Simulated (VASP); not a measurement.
# The (1 1 0) face of ZrRu: relaxation and electronic structure

Aim: model the (1 1 0) face of ZrRu by a slab and find how far its highest filled level lies below the vacuum. The start is a cell from a database of measured crystal structures.

Program: VASP 6.6.1. Level of theory: PBE with D3(BJ); plane waves and PAW (Zr_sv, Ru_pv). Results are calculated unless marked as measured.

Report form: the programs' logs are mostly left out.

## Step 1: The structure

The cell holds 10 atoms: 5 Zr and 5 Ru. Cell: a = 3.250 Å, b = 4.596 Å, c = 24.192 Å, α = 90.0°, β = 90.0°, γ = 90.0°. It derives from ZrRu. the (1 1 0) slab of ZrRu, cut from the database cell. Vacuum lies along c.

## Step 2: Relaxing the slab

The free atoms relax, while those held by selective dynamics keep their cut positions.

Contents of INCAR:

```
SYSTEM = ZrRu
PREC = Normal
ENCUT = 300
EDIFF = 1E-05
NELM = 120
ISMEAR = 1
SIGMA = 0.1
LREAL = .FALSE.
ALGO = Fast
GGA = PE
IVDW = 12
NBANDS = 80
LORBIT = 11
LWAVE = .FALSE.
LCHARG = .FALSE.
KPAR = 2
IBRION = 2
NSW = 40
ISIF = 2
EDIFFG = -0.03
POTIM = 0.4
MAXMIX = 40
IDIPOL = 3
LDIPOL = .TRUE.
DIPOL = 0.5 0.5 0.5
```

Contents of POSCAR:

```
ZrRu
1.0
    3.2500000000      0.0000000000      0.0000000000
    0.0000000000      4.5961940777      0.0000000000
    0.0000000000      0.0000000000     24.1923881554
Zr Ru
5 5
Selective dynamics
Direct
    0.5000000000      0.0000000000      0.3100148700  F F F
    0.5000000000      0.5000000000      0.4050074300  F F F
    0.5000000000      0.0000000000      0.5000000000  T T T
    0.5000000000      0.5000000000      0.5949925700  T T T
    0.5000000000      0.0000000000      0.6899851300  T T T
    0.0000000000      0.5000000000      0.3100148700  F F F
    0.0000000000      0.0000000000      0.4050074300  F F F
    0.0000000000      0.5000000000      0.5000000000  T T T
    0.0000000000      0.0000000000      0.5949925700  T T T
    0.0000000000      0.5000000000      0.6899851300  T T T
```

Contents of KPOINTS:

```
Automatic mesh
0
Gamma
6 4 1
0 0 0
```

The projector-augmented-wave data sets are Zr_sv and Ru_pv (PBE family, release 64).

Launch:

```sh
$ mpirun -np 2 vasp_std
```

Run time: 6.9 min. Hardware: 2 MPI ranks of AMD EPYC 7R43, shared host; peak memory 0.46 GiB; 14 min of CPU time.

Dispersion corrections of this kind ignore metallic screening and tend to overbind metals. The run keeps the 4 symmetry operations of its start, so it cannot find a distortion of lower symmetry.

Step by step:

```
step  energy less that of the first step (eV)  largest force (eV/Å)
   1                                   0.0000                1.3432
   2                                  -0.0825                0.9000
   3                                  -0.1250                0.4352
   4                                  -0.1373                0.2154
   5                                  -0.1409                0.0689
   6                                  -0.1410                0.0589
   7                                  -0.1410                0.0786
   8                                  -0.1414                0.0358
   9                                  -0.1416                0.0543
  10                                  -0.1421                0.0448
  11                                  -0.1429                0.0471
  12                                  -0.1430                0.0699
  13                                  -0.1432                0.0443
  14                                  -0.1434                0.0178
```

The atoms that moved most (Å):

```
atom     dx     dy      dz  length
Ru10  0.000  0.000  -0.184   0.184
 Zr5  0.000  0.000   0.033   0.033
 Ru8  0.000  0.000  -0.013   0.013
 Zr4  0.000  0.000   0.010   0.010
 Zr3  0.000  0.000   0.006   0.006
```

Final coordinates:

```xyz
10
Lattice="3.2500 0.0000 0.0000 0.0000 4.5962 0.0000 0.0000 0.0000 24.1924" Properties=species:S:1:pos:R:3
Zr    1.6250    0.0000    7.5000
Zr    1.6250    2.2981    9.7981
Zr    1.6250    0.0000   12.1017
Zr    1.6250    2.2981   14.4042
Zr    1.6250    0.0000   16.7257
Ru    0.0000    2.2981    7.5000
Ru    0.0000    0.0000    9.7981
Ru    0.0000    2.2981   12.0833
Ru    0.0000    0.0000   14.3947
Ru    0.0000    2.2981   16.5081
```

This step gave:

```yaml
electronic_cycles: 111
electrons: 130
free_energy_toten: -95.8646 eV
energy_at_zero_smearing: -95.8672 eV
fermi_energy: 3.173 eV
metallic: yes
dipole_moment: 0, 0, -0.02454 e·Å
```

The run ended after 14 ionic steps, 0.143 eV below its first step, once the forces on the free atoms met EDIFFG = -0.03.

VASP counts the dipole in electrons times Å, so a positive number points the physical dipole along −c.

## Step 3: Vacuum level and density of states

A static run writes the electrostatic potential without exchange and correlation (LVHAR), which is flat in the vacuum and gives the level to count from. The dipole correction cancels the field that unlike faces would set up across the vacuum.

Contents of INCAR:

```
SYSTEM = ZrRu
PREC = Normal
ENCUT = 300
EDIFF = 1E-06
NELM = 120
ISMEAR = 1
SIGMA = 0.1
LREAL = .FALSE.
ALGO = Fast
GGA = PE
IVDW = 12
NBANDS = 94
LORBIT = 11
LWAVE = .TRUE.
LCHARG = .TRUE.
IDIPOL = 3
LDIPOL = .TRUE.
DIPOL = 0.5 0.5 0.499
LVHAR = .TRUE.
LVACPOTAV = .TRUE.
LELF = .TRUE.
NEDOS = 1500
```

Contents of POSCAR:

```
ZrRu
1.0
    3.2500000000      0.0000000000      0.0000000000
    0.0000000000      4.5961940777      0.0000000000
    0.0000000000      0.0000000000     24.1923881554
Zr Ru
5 5
Direct
    0.5000000000      0.0000000000      0.3100148700
    0.5000000000      0.5000000000      0.4050074300
    0.5000000000      0.0000000000      0.5002293707
    0.5000000000      0.5000000000      0.5954030425
    0.5000000000      0.0000000000      0.6913635642
    0.0000000000      0.5000000000      0.3100148700
    0.0000000000      0.0000000000      0.4050074300
    0.0000000000      0.5000000000      0.4994677935
    0.0000000000      0.0000000000      0.5950085018
    0.0000000000      0.5000000000      0.6823694534
```

KPOINTS is that of step 2.

Launch:

```sh
$ mpirun -np 2 vasp_std
```

Wall time 2.2 min (2 MPI ranks); peak memory 0.35 GiB.

This step gave:

- electronic cycles: 30
- DOS at the Fermi level: 3.876 states/eV/cell
- dipole moment: 0, 0, -0.02460 e·Å
- vacuum levels: 7.249, 7.547 eV
- work functions of the upper and lower face: 4.076, 4.374 eV

The density of states has structure finer than the step of the table below, so its rows give means over 1 eV, whole bins alone (the curve runs from -12.0 to 7.98 eV). Peaks (eV: height): total -3.2: 19.3, -2.5: 24.6, -2.3: 20.0, -1.4: 22.4; Zr d 2.2: 9.13, 3.0: 8.72, 4.1: 9.19, 4.4: 9.25; Ru s -5.2: 0.621, -4.3: 0.916, -4.1: 0.860, -3.8: 1.25; Ru d -2.5: 14.4, -2.3: 12.2, -1.4: 13.9, -1.1: 11.4.

Density of states against energy, zero at the Fermi level; means over each step; values in states/eV/cell:

```
energy (eV)    total     Zr d     Ru s     Ru d
         -7  -1.1e-4        0  -3.1e-5        0
         -6    0.421  0.00106    0.104  0.00125
         -5     1.08   0.0589    0.217   0.0940
         -4     10.5     1.44    0.815     3.75
         -3     15.3     2.29    0.304     8.00
         -2     16.6     2.36    0.179     9.95
         -1     12.2     1.15    0.213     7.27
          0     6.97     1.35    0.190     2.54
          1     10.9     3.73    0.203     3.85
          2     14.9     6.78    0.130     3.87
          3     9.31     4.62   0.0550     1.64
          4     8.56     4.99   0.0136     1.42
          5     5.47     2.95   0.0103    0.874
          6     3.98     1.66   0.0360    0.288
          7     1.77    0.570   0.0661    0.190
```

The planar average of the electrostatic potential oscillates, so the rows of the table below give means over windows of 2.24 Å about each position, cut where the curve ends. Its maxima inside the range that stand out by 2 % of the span (Å: eV): 8.6: -1.05, 11.0: -1.26, 13.2: -1.19, 15.5: -1.82. Its minima: 7.5: -20.3, 9.7: -20.5, 12.1: -20.6, 14.4: -20.4, 16.6: -20.0.

Zero at the Fermi level. Table of planar average of the electrostatic potential by height; means over each step:

```
height (Å)  planar average of the electrostatic potential (eV)
      1.12                                                4.38
      3.36                                                4.37
      5.60                                                2.59
      7.84                                               -11.2
     10.08                                               -11.4
     12.32                                               -11.4
     14.56                                               -11.5
     16.80                                               -11.0
     19.04                                                3.52
     21.28                                                4.08
     23.52                                                4.10
```

Density of states in the PAW spheres, an atom over height of the layer and energy from the Fermi level.

Ten even steps from '_' (0.00 states/eV) to '@' (2.71 states/eV), each cell a mean:
```
::..........
::......::..
::......--..
--__....++__
++--::--@@..
**==++==@@..
======--**..
++++++++%%::
--++++++++..
::==--====..
::==::====..
..--==--::..
__::::::____
____________
____________
____________
____________
____________
____________
____________
____________
____________
```
Columns: height of the layer (Å) from 7.5 to 16.7 (not evenly spaced); rows upwards: energy from the Fermi level (eV) from -7.9 to 0.5.

Force by atom:

```
atom  x (eV/Å)  y (eV/Å)  z (eV/Å)  size
 Zr1      0.00      0.00     -0.46  0.46
 Zr2      0.00      0.00     -0.73  0.73
 Zr3      0.00      0.00     -0.01  0.01
 Zr4      0.00      0.00      0.00  0.00
 Zr5      0.00      0.00     -0.01  0.01
 Ru6      0.00      0.00      1.35  1.35
 Ru7      0.00      0.00     -0.16  0.16
 Ru8      0.00      0.00      0.02  0.02
 Ru9      0.00      0.00      0.00  0.00
Ru10      0.00      0.00      0.00  0.00
```

Electrostatic potential energy in the ca plane at fractional y = 0.000, with atoms of Zr and Ru within 0.2 Å of it. With pseudopotentials it is smooth inside the atoms' cores, unlike the true potential.

Ten even steps from '0' (-62 eV) to '9' (8 eV), each cell a mean:
```
99999999999999999999889973002589989986200379
99999999999999999987557886435888656888534688
99999999999999999863113789888985211589888998
99999999999999999841001689999973000379999997
99999999999999999851002689999984000379999997
99999999999999999974335888667887423688766898
99999999999999999998778985213688878897312489
99999999999999999999999973001589999985100269
```
Columns run along c (16.0 Å, from fractional 0.00 to 0.66 of the cell; values clipped at the 3rd and 97th percentile), rows up along a (3.2 Å). Atoms in or near the plane, at fractional coordinates: Zr at (0.31, 0.50), Zr at (0.50, 0.50), Ru at (0.41, 0.00), Ru at (0.60, 0.00).

ELF in the ca plane at fractional y = 0.000, with atoms of Zr and Ru within 0.2 Å of it. It is the smooth field of the valence electrons, not physical close to the nuclei.

Values, 5 rows by 16 columns, each cell a mean:
```
0.00 0.00 0.00 0.01 0.09 0.27 0.28 0.20 0.25 0.36 0.36 0.24 0.19 0.32 0.32 0.36
0.00 0.00 0.00 0.07 0.05 0.06 0.21 0.71 0.39 0.29 0.28 0.42 0.69 0.28 0.26 0.28
0.00 0.00 0.00 0.04 0.03 0.03 0.29 0.80 0.49 0.38 0.35 0.53 0.78 0.33 0.38 0.30
0.00 0.00 0.00 0.04 0.07 0.11 0.17 0.52 0.30 0.31 0.30 0.32 0.51 0.27 0.29 0.30
0.00 0.00 0.00 0.00 0.10 0.35 0.40 0.20 0.28 0.31 0.33 0.28 0.19 0.35 0.23 0.37
```
Columns run along c (16.0 Å, from fractional 0.00 to 0.66 of the cell), rows up along a (3.2 Å). Atoms in or near the plane, at fractional coordinates: Zr at (0.31, 0.50), Zr at (0.50, 0.50), Ru at (0.41, 0.00), Ru at (0.60, 0.00).

Valence density in the ca plane at fractional y = 0.000, with atoms of Zr and Ru within 0.2 Å of it. It is the smooth field of the valence electrons, not physical close to the nuclei.

Values in e/Å³, 5 rows by 16 columns, each cell a mean:
```
0.0 0.0 0.0 0.0 0.0 0.0 0.1 0.3 0.3 3.7 2.7 0.3 0.3 0.9 4.9 0.9
0.0 0.0 0.0 0.0 0.0 0.0 0.3 2.7 0.8 0.5 0.4 1.2 2.4 0.4 0.6 0.4
0.0 0.0 0.0 0.0 0.0 0.0 0.6 4.9 1.3 0.2 0.2 2.2 4.3 0.4 0.2 0.3
0.0 0.0 0.0 0.0 0.0 0.0 0.2 1.6 0.5 1.0 0.8 0.8 1.4 0.4 1.3 0.4
0.0 0.0 0.0 0.0 0.0 0.0 0.1 0.2 0.3 4.8 3.5 0.3 0.2 1.2 6.3 1.2
```
Columns run along c (16.0 Å, from fractional 0.00 to 0.66 of the cell), rows up along a (3.2 Å). Atoms in or near the plane, at fractional coordinates: Zr at (0.31, 0.50), Zr at (0.50, 0.50), Ru at (0.41, 0.00), Ru at (0.60, 0.00).

The map of layer states is cut here 0.5 eV above the Fermi level, so it leaves out the states above that.

The vacuum level lies 4.08 eV above the Fermi level at the upper face; the two faces differ by 0.30 eV, the step that the slab's dipole of -0.025 e·Å makes.

VASP counts the dipole in electrons times Å, so a positive number points the physical dipole along −c.

The program found no field-free point at its default tolerance, but its printed level agrees with the flat part of the planar average.

On this mesh the fine structure of the density of states is sampling noise, and high empty states may be cut by the number of bands.

## Step 4: Tunnelling image, filled states within 1 eV

A partial density over this window, at constant height above the top atom, is the Tersoff-Hamann picture of a tunnelling image.

Contents of INCAR:

```
SYSTEM = ZrRu
PREC = Normal
ENCUT = 300
EDIFF = 1E-05
NELM = 120
ISMEAR = 1
SIGMA = 0.1
LREAL = .FALSE.
ALGO = Fast
GGA = PE
IVDW = 12
NBANDS = 94
LWAVE = .FALSE.
LCHARG = .FALSE.
ISTART = 1
LPARD = .TRUE.
NBMOD = -3
EINT = -1 0
LSEPB = .FALSE.
LSEPK = .FALSE.
```

POSCAR is that of step 3.

KPOINTS is that of step 3.

The run starts from files that an earlier step left in the folder.

Launch:

```sh
$ mpirun -np 2 vasp_std
```

The job ended after 2.4 s (2 MPI ranks; 3.9 s of CPU time).

Local density of states in the window along a and b. Constant height, 2.5 Å above the top atom.

Ten even steps from '_' (1.57 × 1e-3 e/Å³) to '@' (2.93 × 1e-3 e/Å³), each cell a mean:
```
@@@@@@%%####**++--::::..__________..::::--++**####%%@@@@
@@@@@@%%%%##**++==--::..__________..::--==++**##%%%%@@@@
@@@@@@@@%%##**++==--::....______....::--==++**##%%@@@@@@
@@@@@@@@%%##**++==----::..........::----==++**##%%@@@@@@
@@@@@@@@%%##**++++==--::::......::::--==++++**##%%@@@@@@
@@@@@@%%%%##**++++==--::::::::::::::--==++++**##%%%%@@@@
@@@@%%%%####**++====--::::::::::::::--====++**####%%%%@@
%%%%%%%%##****++====--::::::::::::::--====++****##%%%%%%
%%%%%%####**++++==----::::::::::::::----==++++**####%%%%
%%%%####****++====----::::::::::::::----====++****####%%
%%######****++====----::::::..::::::----====++****######
%%######****++====----::::::..::::::----====++****######
%%%%######**++++==----::::::::::::::----==++++**######%%
%%%%%%####****++====--::::::::::::::--====++****####%%%%
@@@@%%%%####**++====--::::::::::::::--====++**####%%%%@@
@@@@@@%%%%##**++++==--::::::::::::::--==++++**##%%%%@@@@
@@@@@@%%%%##**++++==--::::::..::::::--==++++**##%%%%@@@@
@@@@@@@@%%##**++====--::::......::::--====++**##%%@@@@@@
@@@@@@@@%%##**++==--::::..........::::--==++**##%%@@@@@@
@@@@@@%%%%##**++==--::....______....::--==++**##%%%%@@@@
@@@@@@%%####**++==--::..__________..::--==++**####%%@@@@
@@@@@@%%##**++==--::....__________....::--==++**##%%@@@@
```
Columns: along a (fractional) from 0 to 0.964; rows upwards: along b (fractional) from 0 to 0.975.

Partial charge density in the ca plane at fractional y = 0.000, with atoms of Zr and Ru within 0.2 Å of it. It is the smooth field of the valence electrons, not physical close to the nuclei.

Ten steps, logarithmic in the rise over the least value, from '0' (0.00 Å⁻³) to '9' (0.37 Å⁻³), each cell a mean:
```
00000000000001123455433346897532222346899754
00000000000001123454344335665433333344666544
00000000000000123345665444444444554444444444
00000000000000122346884444333444676444333444
00000000000000122345775444334444565444433444
00000000000000123444454434554444444444444444
00000000000001123455433345786533223345787654
00000000000001123455433346998532222246899864
```
Columns run along c (16.0 Å, from fractional 0.00 to 0.66 of the cell), rows up along a (3.2 Å). Atoms in or near the plane, at fractional coordinates: Zr at (0.31, 0.50), Zr at (0.50, 0.50), Ru at (0.41, 0.00), Ru at (0.60, 0.00).

Shared out to the nearest atoms, the partial charge density has 69 % on Ru; its largest share on one atom is 23 % (Ru6), and it takes 6 of the 10 atoms to pass 80 %.

Between its 5th and 95th percentile the partial density varies by a factor of 1.7, which sets the contrast of the image.

## Step 5: Putting the energies together

This step: slab, PBE + D3(BJ); plane waves and PAW (VASP 6.6.1).

No new run; the numbers come from the runs before.

## Step 6: Outcome

| Item | Value |
| --- | --- |
| work function of the clean slab | 4.08 eV |

**Reading.** The work function is 4.08 eV at the upper face and 4.37 eV at the lower, which was held as cut. The atom that ends on top (Zr) moved outwards by 0.03 Å. The cell in the plane was kept as given and was not relaxed here.

[Lines on the potential files, build, host, timing and source positions are cut from VASP's logs without a mark.]

[Logs are printed without paths, hosts, clocks, repeated set-up lines and the standing remarks that a program may print on its own settings, such as how far it seeks lower states.]

[Hosts, paths, dates, database ids (printed as entryN), source tags and the programs' standing remarks are cut or masked in the printed files.]

[Runs that stopped without an error message from VASP are left out.]

[In band tables of VASP the shares of atoms and orbitals are scaled to a sum of 1 inside the atoms' spheres.]
